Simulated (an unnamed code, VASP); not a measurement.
# Al2O3 (Corundum) in two plane-wave programs, part 2 of 2

Aim: how closely do two programs agree when they are given the same cell, functional and k mesh? The cell is taken from a series of runs on this material, whose earlier steps may have relaxed, scaled, displaced or heated it; both programs get it as it stands.

VASP 6.6.1 and the unnamed code.

So far. Step 2 (VASP: single point, PBE, pair 1): The run ends at a pressure of 8.13 GPa, with forces up to 0.0088 eV/Å.

## Step 5: unnamed code: single point, PBE, pair 2

Level of this step: the unnamed code beside VASP: Kohn-Sham DFT, plane waves, PBE (unnamed code).

With cell and atoms fixed, the geometry can't cause a difference; cores, projectors, grids and the points listed under the comparison can. The cell compared in this pair holds 85.02 Å³, against 84.59 Å³ for the pair before.

The cell is taken from a series of runs on this material, whose earlier steps may have relaxed, scaled, displaced or heated it; both programs get it as it stands.

Input file input.yaml:

```yaml
crystal:
  lattice:
    - [2.38025, 1.3742379782, 4.3318666667]
    - [-2.38025, 1.3742379782, 4.3318666667]
    - [0.0, -2.7484759565, 4.3318666667]
  atoms:
    - { symbol: Al, position: [0.3520565183, 0.3520565183, 0.3520565183] }
    - { symbol: Al, position: [0.1479434817, 0.1479434817, 0.1479434817] }
    - { symbol: Al, position: [0.6479434817, 0.6479434817, 0.6479434817] }
    - { symbol: Al, position: [0.8520565183, 0.8520565183, 0.8520565183] }
    - { symbol: O, position: [0.5564355158, 0.9435644842, 0.25] }
    - { symbol: O, position: [0.25, 0.5564355158, 0.9435644842] }
    - { symbol: O, position: [0.9435644842, 0.25, 0.5564355158] }
    - { symbol: O, position: [0.4435644842, 0.0564355158, 0.75] }
    - { symbol: O, position: [0.75, 0.4435644842, 0.0564355158] }
    - { symbol: O, position: [0.0564355158, 0.75, 0.4435644842] }
kpoints:
  mp_grid: { grid: [6, 6, 6] }
  band_path:
    path:
      - [0.0, 0.0, 0.0]
      - [0.5, 0.5, 0.5]
      - [0.76623952, 0.23376048, 0.5]
      - [0.5, -0.23376048, 0.23376048]
      - [0.5, 0.0, 0.0]
      - [0.36688024, -0.36688024, 0.0]
      - [0.63311976, 0.0, 0.36688024]
      - [0.5, 0.0, 0.5]
    npoints: 1
hamiltonian:
  xc: pbe
  pseudopotentials: { kind: paw, paw: { folder: soft_1 } }
scf:
  occupations: { method: fermi_dirac, width: 0.02 }
  n_extra_bands: 7
output:
  eigenvalues: true
  forces: true
  stress: true
```

Launch:

```
dft run input.yaml --threads 3 --pin off --max-ram 92160MiB --backend cuda --events-out ev --progress --plain --runs-dir out --devices 1 --max-vram 13GiB
```

Numbers of over 12 decimals in the logs are rounded to 6 here.

The program printed:

```text
[...]
GPUs: using 1 of 1 available (devices: 1).
[...]
GPU FFT provider: cuFFT
GPU libraries: cuBLAS 13.8.2, cuFFT 12.4.0, cuSOLVER 12.3.4
Crystal: 10 atoms, lattice volume = 85.018 Å³
Basis set: ecut = 420 eV, 1653 PW (Γ), exchange–correlation on 72×72×72 points (8 copies of the dense FFT grid, shifted against one another)
[...]
k-point 0: bands = [... 20 lower, 7.2114, 7.6658, 7.6658, 7.7048, 13.9308, 16.8719, 18.4806, 19.2581, ... 3 higher]
  k-point 1: bands = [... 20 lower, 7.0224, 7.3609, 7.6258, 7.6551, 14.5602, 17.3775, 18.0466, 18.9343, ... 3 higher]
  k-point 2: bands = [... 20 lower, 6.8630, 7.1585, 7.4780, 7.5207, 15.8733, 17.5382, 17.8834, 18.2423, ... 3 higher]
  k-point 31: bands = [... 20 lower, 7.3287, 7.3287, 7.3287, 7.3287, 16.3911, 16.3911, 18.8355, 18.8355, ... 3 higher]
[key lines of the parts left out:]
SCF converged after 8 iterations
Free energy (F): -5569.601118 eV
Fermi energy:    10.828381 eV
P = ⅓ Tr σ = 7.2269 GPa (72.269 kbar)
```

Elapsed: 9.9 s, on 1 × NVIDIA H100 80GB HBM3 (shared by up to 6 runs) with 3 threads of AMD EPYC 7R13 (Zen 3), shared host; peak memory 0.93 GiB.

## Step 6: VASP: single point, PBE, pair 2

The same cell, functional, mesh and smearing now go to VASP, with its own data sets.

Input file INCAR:

```
SYSTEM = Al2O3
PREC = Accurate
ENCUT = 600
EDIFF = 1E-06
NELM = 120
ISMEAR = -1
SIGMA = 0.02
LREAL = .FALSE.
ALGO = Normal
GGA = PE
NBANDS = 34
LORBIT = 11
LWAVE = .FALSE.
LCHARG = .FALSE.
ISIF = 2
LASPH = .TRUE.
GGA_COMPAT = .FALSE.
EFERMI = MIDGAP
KPAR = 2
```

Input file POSCAR:

```
Al2O3
1.0
    2.3802500000      1.3742379782      4.3318666667
   -2.3802500000      1.3742379782      4.3318666667
    0.0000000000     -2.7484759565      4.3318666667
Al O
4 6
Direct
    0.3520565183      0.3520565183      0.3520565183
    0.1479434817      0.1479434817      0.1479434817
    0.6479434817      0.6479434817      0.6479434817
    0.8520565183      0.8520565183      0.8520565183
    0.5564355158      0.9435644842      0.2500000000
    0.2500000000      0.5564355158      0.9435644842
    0.9435644842      0.2500000000      0.5564355158
    0.4435644842      0.0564355158      0.7500000000
    0.7500000000      0.4435644842      0.0564355158
    0.0564355158      0.7500000000      0.4435644842
```

Input file KPOINTS:

```
Automatic mesh
0
Gamma
6 6 6
0 0 0
```

PAW data sets: Al and O (PBE family, release 64).

Launch:

```
mpirun -np 2 vasp_std
```

The program printed:

```text
[... set-up lines as in an earlier step ...]
 entering main loop
       N       E                     dE             d eps       ncg     rms          rms(c)
DAV:   1     0.255649387790E+03    0.25565E+03   -0.27752E+04  2176   0.151E+03
DAV:   2    -0.685794131382E+02   -0.32423E+03   -0.31278E+03  2804   0.306E+02
DAV:   3    -0.827085059283E+02   -0.14129E+02   -0.14080E+02  2808   0.659E+01
DAV:   4    -0.828218194337E+02   -0.11331E+00   -0.11325E+00  2696   0.676E+00
[...]
DAV:  11    -0.747733837163E+02    0.34952E-04   -0.35731E-04  2724   0.108E-01    0.227E-02
DAV:  12    -0.747733864693E+02   -0.27530E-05   -0.20457E-05  2564   0.276E-02    0.574E-03
DAV:  13    -0.747733859607E+02    0.50862E-06   -0.33805E-06  2620   0.103E-02
   1 F= -.74773386E+02 E0= -.74773386E+02  d E =0.000000E+00
```

From OUTCAR (step 6):

```text
  Total        3.7406257      3.7406257      3.4435385      0.0000000     -0.0000000      0.0000000
  in kB       70.4926731     70.4926731     64.8940187      0.0000000     -0.0000000      0.0000000
  external PRESSURE =      68.6264550 kB  Pullay stress =       0.0000000 kB

 POSITION                                       TOTAL-FORCE (eV/Angst)
 -----------------------------------------------------------------------------------
      0.00000     -0.00000      4.57519         0.000000     -0.000000      0.001116
      0.00000     -0.00000      1.92261         0.000000      0.000000     -0.001116
      0.00000     -0.00000      8.42041         0.000000      0.000000     -0.001116
      0.00000     -0.00000     11.07299         0.000000     -0.000000      0.001116
     -0.92146      1.37424      7.58077         0.003600     -0.000000     -0.000000
     -0.72939     -1.48513      7.58077        -0.001800      0.003118     -0.000000
      1.65086      0.11089      7.58077        -0.001800     -0.003118     -0.000000
      0.92146     -1.37424      5.41483        -0.003600     -0.000000     -0.000000
      0.72939      1.48513      5.41483         0.001800     -0.003118     -0.000000
     -1.65086     -0.11089      5.41483         0.001800      0.003118     -0.000000
 -----------------------------------------------------------------------------------
    total drift:                               -0.000000      0.000000      0.000000

  FREE ENERGIE OF THE ION-ELECTRON SYSTEM (eV)
  ---------------------------------------------------
  free  energy   TOTEN  =       -74.7733859607 eV

  energy  without entropy=      -74.7733859607  energy(sigma->0) =      -74.77338596

[... 1 part as in an earlier step ...]

[... 2 further parts left out ...]
[key lines of the parts left out:]
E-fermi :   9.2454
```

The run ends at a pressure of 6.86 GPa, with forces up to 0.0036 eV/Å.

## Step 7: Comparison

The two programs side by side:

| quantity | unnamed code | VASP | difference |
| --- | --- | --- | --- |
| pressure (GPa) | 7.23 | 6.86 | +0.36 |
| gap on the k mesh (eV) | 6.226 | 6.223 | +0.003 |

The largest component of a force difference here is 8 meV/Å. A gap on the mesh is an upper bound, since the band edges may lie between its points.

## Step 8: VASP: single point, PBE, pair 3

A single point takes one fixed geometry, so differences don't come from the geometry; what else differs is listed under the comparison. The cell compared in this pair holds 87.59 Å³, against 85.02 Å³ for the pair before.

INCAR is that of step 6.

Input file POSCAR:

```
Al2O3
1.0
    2.4040525000      1.3879803580      4.3751853334
   -2.4040525000      1.3879803580      4.3751853334
    0.0000000000     -2.7759607161      4.3751853334
Al O
4 6
Direct
    0.3521230188      0.3521230188      0.3521230188
    0.1478769812      0.1478769812      0.1478769812
    0.6478769812      0.6478769812      0.6478769812
    0.8521230188      0.8521230188      0.8521230188
    0.5562108496      0.9437891504      0.2500000000
    0.2500000000      0.5562108496      0.9437891504
    0.9437891504      0.2500000000      0.5562108496
    0.4437891504      0.0562108496      0.7500000000
    0.7500000000      0.4437891504      0.0562108496
    0.0562108496      0.7500000000      0.4437891504
```

KPOINTS is that of step 6.

Launch:

```
mpirun -np 2 vasp_std
```

The program printed:

```text
[... set-up lines as in an earlier step ...]
 entering main loop
       N       E                     dE             d eps       ncg     rms          rms(c)
DAV:   1     0.256964148977E+03    0.25696E+03   -0.27514E+04  2176   0.151E+03
DAV:   2    -0.678367287754E+02   -0.32480E+03   -0.31268E+03  2788   0.307E+02
DAV:   3    -0.826707487436E+02   -0.14834E+02   -0.14774E+02  2786   0.671E+01
DAV:   4    -0.827931504546E+02   -0.12240E+00   -0.12232E+00  2736   0.700E+00
[...]
DAV:  11    -0.748322742221E+02    0.44541E-04   -0.39728E-04  2700   0.113E-01    0.224E-02
DAV:  12    -0.748322772450E+02   -0.30229E-05   -0.23702E-05  2636   0.294E-02    0.632E-03
DAV:  13    -0.748322765984E+02    0.64666E-06   -0.43077E-06  2620   0.115E-02
   1 F= -.74832277E+02 E0= -.74832277E+02  d E =0.000000E+00
```

Parts of OUTCAR (step 8):

```text
  Total       -0.2249003     -0.2249003     -0.2867715      0.0000000      0.0000000      0.0000000
  in kB       -4.1136341     -4.1136341     -5.2453162      0.0000000      0.0000000      0.0000000
  external PRESSURE =      -4.4908614 kB  Pullay stress =       0.0000000 kB

 POSITION                                       TOTAL-FORCE (eV/Angst)
 -----------------------------------------------------------------------------------
      0.00000     -0.00000      4.62181         0.000000     -0.000000      0.005795
      0.00000     -0.00000      1.94097         0.000000      0.000000     -0.005795
      0.00000     -0.00000      8.50375         0.000000      0.000000     -0.005795
      0.00000     -0.00000     11.18459         0.000000     -0.000000      0.005795
     -0.93176      1.38798      7.65657        -0.004451      0.000000     -0.000000
     -0.73615     -1.50092      7.65657         0.002225     -0.003855      0.000000
      1.66791      0.11294      7.65657         0.002225      0.003855      0.000000
      0.93176     -1.38798      5.46898         0.004451      0.000000     -0.000000
      0.73615      1.50092      5.46898        -0.002225      0.003855      0.000000
     -1.66791     -0.11294      5.46898        -0.002225     -0.003855      0.000000
 -----------------------------------------------------------------------------------
    total drift:                               -0.000000      0.000000      0.000000

  FREE ENERGIE OF THE ION-ELECTRON SYSTEM (eV)
  ---------------------------------------------------
  free  energy   TOTEN  =       -74.8322765984 eV

  energy  without entropy=      -74.8322765984  energy(sigma->0) =      -74.83227660

[... 1 part as in an earlier step ...]

[... 2 further parts left out ...]
[key lines of the parts left out:]
E-fermi :   8.7225
```

The run ends at a pressure of -0.45 GPa, with forces up to 0.0058 eV/Å.

## Step 9: unnamed code: single point, PBE, pair 3

The same cell, functional, mesh and smearing now go to the unnamed code, which takes its cutoff from its data sets.

The cell is taken from a series of runs on this material, whose earlier steps may have relaxed, scaled, displaced or heated it; both programs get it as it stands.

input.yaml, the sections that differ from step 5:

```yaml
crystal:
  lattice:
    - [2.4040525, 1.387980358, 4.3751853334]
    - [-2.4040525, 1.387980358, 4.3751853334]
    - [0.0, -2.7759607161, 4.3751853334]
  atoms:
    - { symbol: Al, position: [0.3521230188, 0.3521230188, 0.3521230188] }
    - { symbol: Al, position: [0.1478769812, 0.1478769812, 0.1478769812] }
    - { symbol: Al, position: [0.6478769812, 0.6478769812, 0.6478769812] }
    - { symbol: Al, position: [0.8521230188, 0.8521230188, 0.8521230188] }
    - { symbol: O, position: [0.5562108496, 0.9437891504, 0.25] }
    - { symbol: O, position: [0.25, 0.5562108496, 0.9437891504] }
    - { symbol: O, position: [0.9437891504, 0.25, 0.5562108496] }
    - { symbol: O, position: [0.4437891504, 0.0562108496, 0.75] }
    - { symbol: O, position: [0.75, 0.4437891504, 0.0562108496] }
    - { symbol: O, position: [0.0562108496, 0.75, 0.4437891504] }
# kpoints, hamiltonian, scf, output: as in step 5
```

Launch:

```
dft run input.yaml --threads 3 --pin off --max-ram 92160MiB --backend cuda --events-out ev --progress --plain --runs-dir out --devices 1 --max-vram 13GiB
```

The program printed:

```text
[...]
GPUs: using 1 of 1 available (devices: 1).
[...]
GPU FFT provider: cuFFT
GPU libraries: cuBLAS 13.8.2, cuFFT 12.4.0, cuSOLVER 12.3.4
Crystal: 10 atoms, lattice volume = 87.594 Å³
Basis set: ecut = 420 eV, 1707 PW (Γ), exchange–correlation on 72×72×72 points (8 copies of the dense FFT grid, shifted against one another)
[...]
k-point 0: bands = [... 20 lower, 6.8631, 7.2918, 7.2918, 7.3212, 13.1774, 16.2575, 17.7181, 18.6129, ... 3 higher]
  k-point 1: bands = [... 20 lower, 6.6791, 6.9967, 7.2555, 7.2788, 13.8126, 16.7505, 17.3226, 18.2894, ... 3 higher]
  k-point 2: bands = [... 20 lower, 6.5209, 6.8063, 7.1166, 7.1540, 15.1292, 16.8513, 17.2281, 17.5258, ... 3 higher]
  k-point 31: bands = [... 20 lower, 6.9710, 6.9710, 6.9710, 6.9710, 15.6857, 15.6857, 18.1983, 18.1983, ... 3 higher]
[key lines of the parts left out:]
SCF converged after 8 iterations
Free energy (F): -5569.657115 eV
Fermi energy:    10.263943 eV
P = ⅓ Tr σ = -0.0749 GPa (-0.749 kbar)
```

Elapsed: 6.7 s, on 1 × NVIDIA H100 80GB HBM3 (shared by up to 6 runs) with 3 threads of AMD EPYC 7R13 (Zen 3), shared host; peak memory 0.93 GiB.

## Step 10: Comparison

The two programs side by side:

| quantity | unnamed code | VASP | difference |
| --- | --- | --- | --- |
| pressure (GPa) | -0.07 | -0.45 | +0.37 |
| gap on the k mesh (eV) | 5.856 | 5.852 | +0.005 |

The largest component of a force difference here is 7 meV/Å. A gap on the mesh is an upper bound, since the band edges may lie between its points.

## Step 11: Outcome

```json
{
 "difference in gap on the k mesh (single point, PBE, pair 1)": "0.0017 eV",
 "difference in gap on the k mesh (single point, PBE, pair 2)": "0.0026 eV",
 "difference in gap on the k mesh (single point, PBE, pair 3)": "0.0046 eV"
}
```

In words: The difference in gap on the k mesh is 0.0046 eV (single point, PBE, pair 3), within the 0.08 eV picked in this series as the mark of a large difference. 5 further pairs of this series are not shown here. How closely two codes agree says nothing of how well the functional describes the real material.

[Lines on the potential files, build, host, timing and source positions are cut from VASP's logs without a mark.]

[Logs are printed without paths, hosts, clocks, repeated set-up lines and the standing remarks that a program may print on its own settings, such as how far it seeks lower states.]

[Hosts, paths, dates, database ids (printed as entryN), source tags and the programs' standing remarks are cut or masked in the printed files.]

[VASP runs that did not converge can be left out without a line of their own.]
